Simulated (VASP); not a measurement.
CsNdBr4: relaxation of cell and atoms with PBE

CsNdBr4:

```
Cs Nd Br
1.0
     4.80823    0.00000    0.00000
     0.00000    4.80823    0.00000
     0.00000    0.00000    8.33855
Cs Nd Br
1 1 4
Cartesian
  0.0000 0.0000 0.0000
  2.4041 2.4041 4.1693
  0.0000 0.0000 5.9920
  0.0000 0.0000 2.3465
  2.4041 0.0000 0.0000
  0.0000 2.4041 0.0000
```

The cell was built from a structure type or drawn by symmetry, and may not be a known phase.

```json
{
 "Program": "VASP 6.6.1",
 "Task": "relaxation of cell and atoms",
 "Functional": "PBE",
 "Potentials or basis": "VASP PAW PBE potentials, release 64 (Cs_sv, Nd_3, Br), 4f in core",
 "Cutoff": "500 eV",
 "k mesh": "4 × 4 × 2",
 "Occupations": "gaussian, width 0.1 eV",
 "Spin": "no spin polarisation",
 "Dipole correction": "no",
 "Mended": "yes",
 "Further INCAR settings": "ALGO = Normal; EDIFF = 1e-07; IBRION = 2; EDIFFG = -0.04; NSW = 90; ISIF = 3"
}
```

* Relaxed volume: 57.87 Å³/atom
* Relaxed cell: a = 5.714 Å, b = 5.714 Å, c = 10.633 Å, α = 90.00°, β = 90.00°, γ = 90.00°
* Space group after relaxing (to 0.1 Å): P4/mmm (No. 123)
* Energy gained by relaxing: 1963.5 meV/atom
* Ionic steps: 12
* Pressure after relaxing: 0.0 GPa

Stress tensor (GPa, compression positive):
```
-0.01  0.00  0.00
 0.00 -0.01  0.00
 0.00  0.00  0.10
```

The path:
```
step  energy change (eV)  largest force (eV/Å)  pressure (GPa)  volume (Å³)
   1              0.0000               10.0235           31.82       192.78
   2            -11.3997                0.1637           -1.17       430.51
   3            -11.6176                0.6243            0.36       336.76
   4            -11.7030                0.3886           -0.32       366.35
   5            -11.7064                0.4220           -0.41       361.67
   6            -11.7048                0.5177           -0.10       349.07
   7            -11.7091                0.4718           -0.25       354.60
   8            -11.7343                0.4034           -0.14       350.51
   9            -11.7663                0.1634            0.30       338.41
  10            -11.7784                0.0171            0.14       342.88
  11            -11.7791                0.0317            0.10       344.32
  12            -11.7813                0.0005            0.03       347.21
```

Final structure:
```yaml
crystal:
  lattice:
    - [5.71444, 0.00000, 0.00000]
    - [0.00000, 5.71444, 0.00000]
    - [0.00000, 0.00000, 10.63289]
  atoms:
    - { symbol: Cs, position: [0.00000, 0.00000, 0.00000] }
    - { symbol: Nd, position: [0.50000, 0.50000, 0.50000] }
    - { symbol: Br, position: [0.00000, 0.00000, 0.65954] }
    - { symbol: Br, position: [0.00000, 0.00000, 0.34046] }
    - { symbol: Br, position: [0.50000, 0.00000, 0.00000] }
    - { symbol: Br, position: [0.00000, 0.50000, 0.00000] }
```

Levels at points of the mesh, in eV from the Fermi level:
```
           k point  band 20  band 21  band 22  band 23  band 24  band 25  band 26  band 27  band 28
(0.00, 0.00, 0.00)    -1.33    -1.33    -0.67    -0.22    -0.14     0.07     0.36     0.38     0.38
(0.50, 0.00, 0.00)    -1.48    -1.45    -1.44    -0.68     0.01     0.12     0.21     0.22     0.23
(0.50, 0.50, 0.00)    -2.05    -1.51    -1.51    -0.75    -0.67     0.10     0.40     0.40     0.40
(0.00, 0.00, 0.50)    -1.33    -1.33    -0.94    -0.22    -0.05     0.09     0.23     0.23     0.36
(0.50, 0.00, 0.50)    -1.60    -1.44    -1.43    -0.93     0.01     0.10     0.21     0.22     0.23
(0.50, 0.50, 0.50)    -1.87    -1.61    -1.61    -0.90    -0.75     0.37     0.40     0.40     0.40
```

Wall time 11 min on 1 thread of Intel(R) Xeon(R) 6975P-C (Granite Rapids), on a shared host, peak memory 0.33 GiB.

Caveat: the k points lie up to 0.30 Å⁻¹ apart in the final cell; the electronic state changed during the relaxation; the volume moved by over 15 % at a fixed basis, so the end points are rough; spin-orbit coupling is left out, which moves the levels of the heavy elements; the 4f electrons are frozen in the core, so they carry no moment and show no levels; the run has no spin polarisation. Spin polarisation is off, so any magnetic state and its effect on volume and gap are missing.
